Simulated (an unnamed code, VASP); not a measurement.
# HfO2 in two plane-wave programs, part 2 of 2

One calculation is typed for both programs; each brings its own data sets. How far apart do they land? The cell is taken from a series of runs on this material, whose earlier steps may have relaxed, scaled, displaced or heated it; both programs get it as it stands.

VASP 6.6.1 and the unnamed code.

So far: Set-up; VASP: dielectric response, LDA.

## 3. The unnamed code: dielectric response, LDA

Level of this step: the unnamed code beside VASP: Kohn-Sham DFT, plane waves, LDA (unnamed code).

The unnamed code runs on its default PAW (the set named soft_2) files.

The same cell, functional (in two slightly different forms) and mesh now go to the unnamed code, which takes its cutoff from its data sets.

Contents of input.yaml:

```yaml
crystal:
  lattice:
    - [0.0, 2.5575, 2.5575]
    - [2.5575, 0.0, 2.5575]
    - [2.5575, 2.5575, 0.0]
  atoms:
    - { symbol: Hf, position: [0.0, 0.0, 0.0] }
    - { symbol: O, position: [0.25, 0.25, 0.25] }
    - { symbol: O, position: [0.75, 0.75, 0.75] }
kpoints:
  mp_grid: { grid: [8, 8, 8] }
hamiltonian:
  xc: lda
scf:
  occupations: { method: fixed }
dielectric: {}
```

Command:

```sh
> dft run input.yaml --threads 1 --pin off --max-ram 1382MiB --backend cpu --events-out ev --progress --plain --runs-dir out
```

Numbers of over 12 decimals in the logs are rounded to 6 here.

Output:

```text
Engine: dft, aarch64-unknown-linux-gnu
Pseudopotentials: kind: paw
Pseudopotential: Hf, paw, valence charge 26, recommended cutoff 420 eV (normal), Hf.paw
Pseudopotential: O, paw, valence charge 6, recommended cutoff 420 eV (normal), O.paw
Functional definition: SPW92
  exchange = slater_x
  correlation = pw_c
Crystal: 3 atoms, lattice volume = 33.456 Å³
Basis set: ecut = 420 eV, 645 PW (Γ), exchange–correlation on 50×50×50 points (8 copies of the dense FFT grid, shifted against one another)
Bands: 23, of which v1, the nominal top of the filled ones, is band 19 counted from 1 (18 counted from 0)
Symmetry: 48 space group operations
k-points: 59 of 512 (irreducible under 8 space group operations, time reversal used)
Non-local potential: Hf, projectors of the file, l = 0: 3, l = 1: 2, l = 2: 2, l = 3: 3
Non-local potential: O, projectors of the file, l = 0: 2, l = 1: 2, l = 2: 1
PAW form: soft (Blöchl's): semilocal exchange-correlation on the pseudo side does not see the compensation charge
PAW frozen core: Hf, regenerated for the run's functional, and the local potential with it (the file was generated under x = pbe(κ = 0.804, μ = 0.219515), c = pbe(β = 0.066725))
PAW frozen core: O, regenerated for the run's functional, and the local potential with it (the file was generated under x = pbe(κ = 0.804, μ = 0.219515), c = pbe(β = 0.066725))
PAW one-centre angular grid: Hf, 590 points (default); XC on 64 Gauss nodes
PAW one-centre angular grid: O, 110 points (default); XC on 64 Gauss nodes
Initial density: superposition of atomic densities (neutral atoms: chi_scale 0, normalization atom), corrected by the library's trained network
Initial wavefunctions: pseudopotential atomic-orbital guess
Functional: x = slater, c = lda
SCF iter   1: F=—  HF=-16592.892393 eV  |F-HF|=—  |Δ(HF+E_count)|=         —  Δρ=1.87e-2  dr2=1.05e-1  ethr=1.77e-3  ⟨swp⟩=4.0  Hψ=4417  notcnv=0  defer=118
preconditioner: auto → none  [insulator: Δε(μ)=3.268 eV  Ē_g=17.938 eV  n_scr=14 (ndim 8)  ℏωp=38.5 eV  f_vac=0.066  ε∞_Penn≈5.6]
SCF iter   2: F=—  HF=-16592.879641 eV  |F-HF|=—  |Δ(HF+E_count)|=   1.28e-2  Δρ=1.40e-2  dr2=4.93e-2  ethr=2.77e-4  ⟨swp⟩=2.0  Hψ=2821  notcnv=0  defer=118
SCF iter   3: F=—  HF=-16592.866091 eV  |F-HF|=—  |Δ(HF+E_count)|=   1.36e-2  Δρ=2.35e-3  dr2=6.89e-4  ethr=1.30e-4  ⟨swp⟩=2.0  Hψ=2306  notcnv=0  defer=118
SCF iter   4: F=—  HF=-16592.865907 eV  |F-HF|=—  |Δ(HF+E_count)|=   1.84e-4  Δρ=4.61e-4  dr2=2.56e-5  ethr=1.81e-6  ⟨swp⟩=2.9  Hψ=2709  notcnv=0  defer=118
SCF iter   5: F=—  HF=-16592.865879 eV  |F-HF|=—  |Δ(HF+E_count)|=   2.81e-5  Δρ=1.16e-4  dr2=2.18e-6  ethr=6.75e-8  ⟨swp⟩=2.0  Hψ=2258  notcnv=0
SCF iter   6: F=—  HF=-16592.865879 eV  |F-HF|=—  |Δ(HF+E_count)|=   6.22e-7  Δρ=2.86e-5  dr2=2.78e-7  ethr=5.74e-9  ⟨swp⟩=2.0  Hψ=2456  notcnv=0
SCF iter   7: F=—  HF=-16592.865879 eV  |F-HF|=—  |Δ(HF+E_count)|=   1.26e-7  Δρ=5.02e-6  dr2=5.41e-9  ethr=7.31e-10  ⟨swp⟩=2.0  Hψ=2363  notcnv=0
SCF iter   8: F=-16592.865879 eV  HF=-16592.865879 eV  |F-HF|=7.28e-12  |Δ(HF+E_count)|=   1.36e-9  Δρ=3.42e-7  dr2=2.02e-11  ethr=1.00e-12  ⟨swp⟩=3.2  Hψ=5689  notcnv=0
SCF 1 converged in 8 iterations: F = -16592.865879 eV  dr2 = 2.02e-11
  greatest PAW one-centre occupation: 0.999 electrons in one spin orbital (limit 2), on the Hf atom at site 0 (counted from 0), in its partial waves of l = 3
DFPT response loops at Γ: preconditioner auto → none (the input reference at scf.mixing.eps_inf says where Resta's filter doesn't serve); β = 0.50; Broyden in place of MSR1
SCF converged after 8 iterations
Free energy (F): -16592.865879 eV
Harris-Foulkes:  -16592.865879 eV  (|F-HF|=7.28e-12)
Internal energy: -16592.865879 eV  (E = F + TS)
E sigma→0 (E₀):  -16592.865879 eV
Fermi energy:    15.121040 eV
--- Per-component energies (eV) ---
  E_band       = 17.731484
  E_kinetic    = 766.612784
  E_local      = -5825.097643  (includes V_loc(G=0)·N_el)
  E_nonlocal   = -1132.349287
  E_hartree    = 2657.130323
  E_xc         = -441.574185
  E_vxc        = -451.878037  (∫ρ·V_xc dr)
  E_paw        = -6978.136841  (= ΣΔE_a)
  E_vpaw       = 1346.177766  (= ΣTr[D̂ρ^β])
  E_aug_tail   = 0.005043  (compensation charges beyond the density's cutoff)
  E_ewald      = -5642.107159
  E_core_change = 2.651086  (= ΣΔE_core)
  E_smearing   = -0.000000  (= −TS)
  E_closure    = -0.000000  (closes the sum)
  Σ components = -16592.865879   (vs F -16592.865879, Δ=0.00e0)
--- Band table (eV; the first three rows and the last of 59) ---
  k-point 0: bands = [... 15 lower, 9.8335, 14.5082, 14.5082, 14.5082, 18.7492, 18.7492, 20.5270, 25.1616]
  k-point 1: bands = [... 15 lower, 10.2520, 14.0425, 14.2221, 14.2221, 19.0328, 19.0328, 21.1390, 24.4810]
  k-point 2: bands = [... 15 lower, 11.2148, 13.1254, 13.7035, 13.7035, 19.4518, 19.4518, 21.8177, 23.9350]
  k-point 58: bands = [... 15 lower, 12.5616, 12.5616, 13.6983, 14.9185, 19.6647, 19.9716, 21.9073, 21.9073]
--- Dielectric response (ions clamped): 1 representative field direction + reference, on 59 of 512 k-points (Σ response iterations 7) ---
  k mesh reduced under 8 symmetry operations, with k and −k counted as one. Each operation leaves every solved perturbation unchanged. A smaller set is not considered because the run solves the response to a homogeneous field
  ε∞ (high-frequency dielectric tensor):
        5.429658    -0.000000     0.000000
        0.000000     5.429658     0.000000
        0.000000    -0.000000     5.429658
  Born effective charges Z* (e; rows j = field, columns β = displacement):
    site 0:
         5.56008   -0.00000    0.00000
         0.00000    5.56008    0.00000
         0.00000   -0.00000    5.56008
    site 1:
        -2.78004    0.00000   -0.00000
        -0.00000   -2.78004   -0.00000
         0.00000    0.00000   -2.78004
    site 2:
        -2.78004    0.00000   -0.00000
        -0.00000   -2.78004   -0.00000
         0.00000    0.00000   -2.78004
  Z* charge neutrality: 2.114e-5 e pre-enforcement
  k-mesh period / interband length: 28.9 Å / 1.40 Å = 20.71 at k = (0.0000, 0.0000, 0.0000), direct gap 4.241 eV — 14 or more, which is no proof of convergence
```

It took 19 s on 1 thread of Arm Neoverse V1, shared host; peak memory 0.39 GiB.

In the SCF lines HF is the Harris–Foulkes energy and dr2 the Hartree energy of the density residual, in eV; the loop may stop once dr2 is under the threshold and the program's other checks hold. Hψ counts applications of the Hamiltonian.

## 4. Differences

Known differences besides the potentials themselves: the two LDA forms differ slightly; fixed occupations in the unnamed code, narrow Gaussian smearing in VASP; the data sets hold 38 valence electrons in the unnamed code (on its default PAW (the set named soft_2) files) and 22 in VASP; the cutoff is 420 eV in the unnamed code and 520 eV in VASP; VASP's log shows a relativistic correction to its local exchange, the unnamed code's none; VASP's log repeats an internal error in its field response. Total energies have different zeros and are not compared.

Compared:

```csv
quantity,unnamed code,VASP,difference
ε∞ xx,5.43,5.39,+0.71 %
ε∞ yy,5.43,5.39,+0.71 %
ε∞ zz,5.43,5.39,+0.71 %
```

## 5. Summary of results

```
difference in ε∞ xx (dielectric response, LDA) : 0.71 %
```

What this shows: The difference in ε∞ xx is 0.71 % (dielectric response, LDA), within the 5 % picked in this series as the mark of a large difference. The data sets hold unlike numbers of valence electrons (38 in the unnamed code and 22 in VASP), so part of the differences may come from the potentials. How closely two codes agree says nothing of how well the functional describes the real material.

[Lines on the potential files, build, host, timing and source positions are cut from VASP's logs without a mark.]

[Logs are printed without paths, hosts, clocks, repeated set-up lines and the standing remarks that a program may print on its own settings, such as how far it seeks lower states.]

[Hosts, paths, dates, database ids (printed as entryN), source tags and the programs' standing remarks are cut or masked in the printed files.]

[VASP runs that did not converge can be left out without a line of their own.]
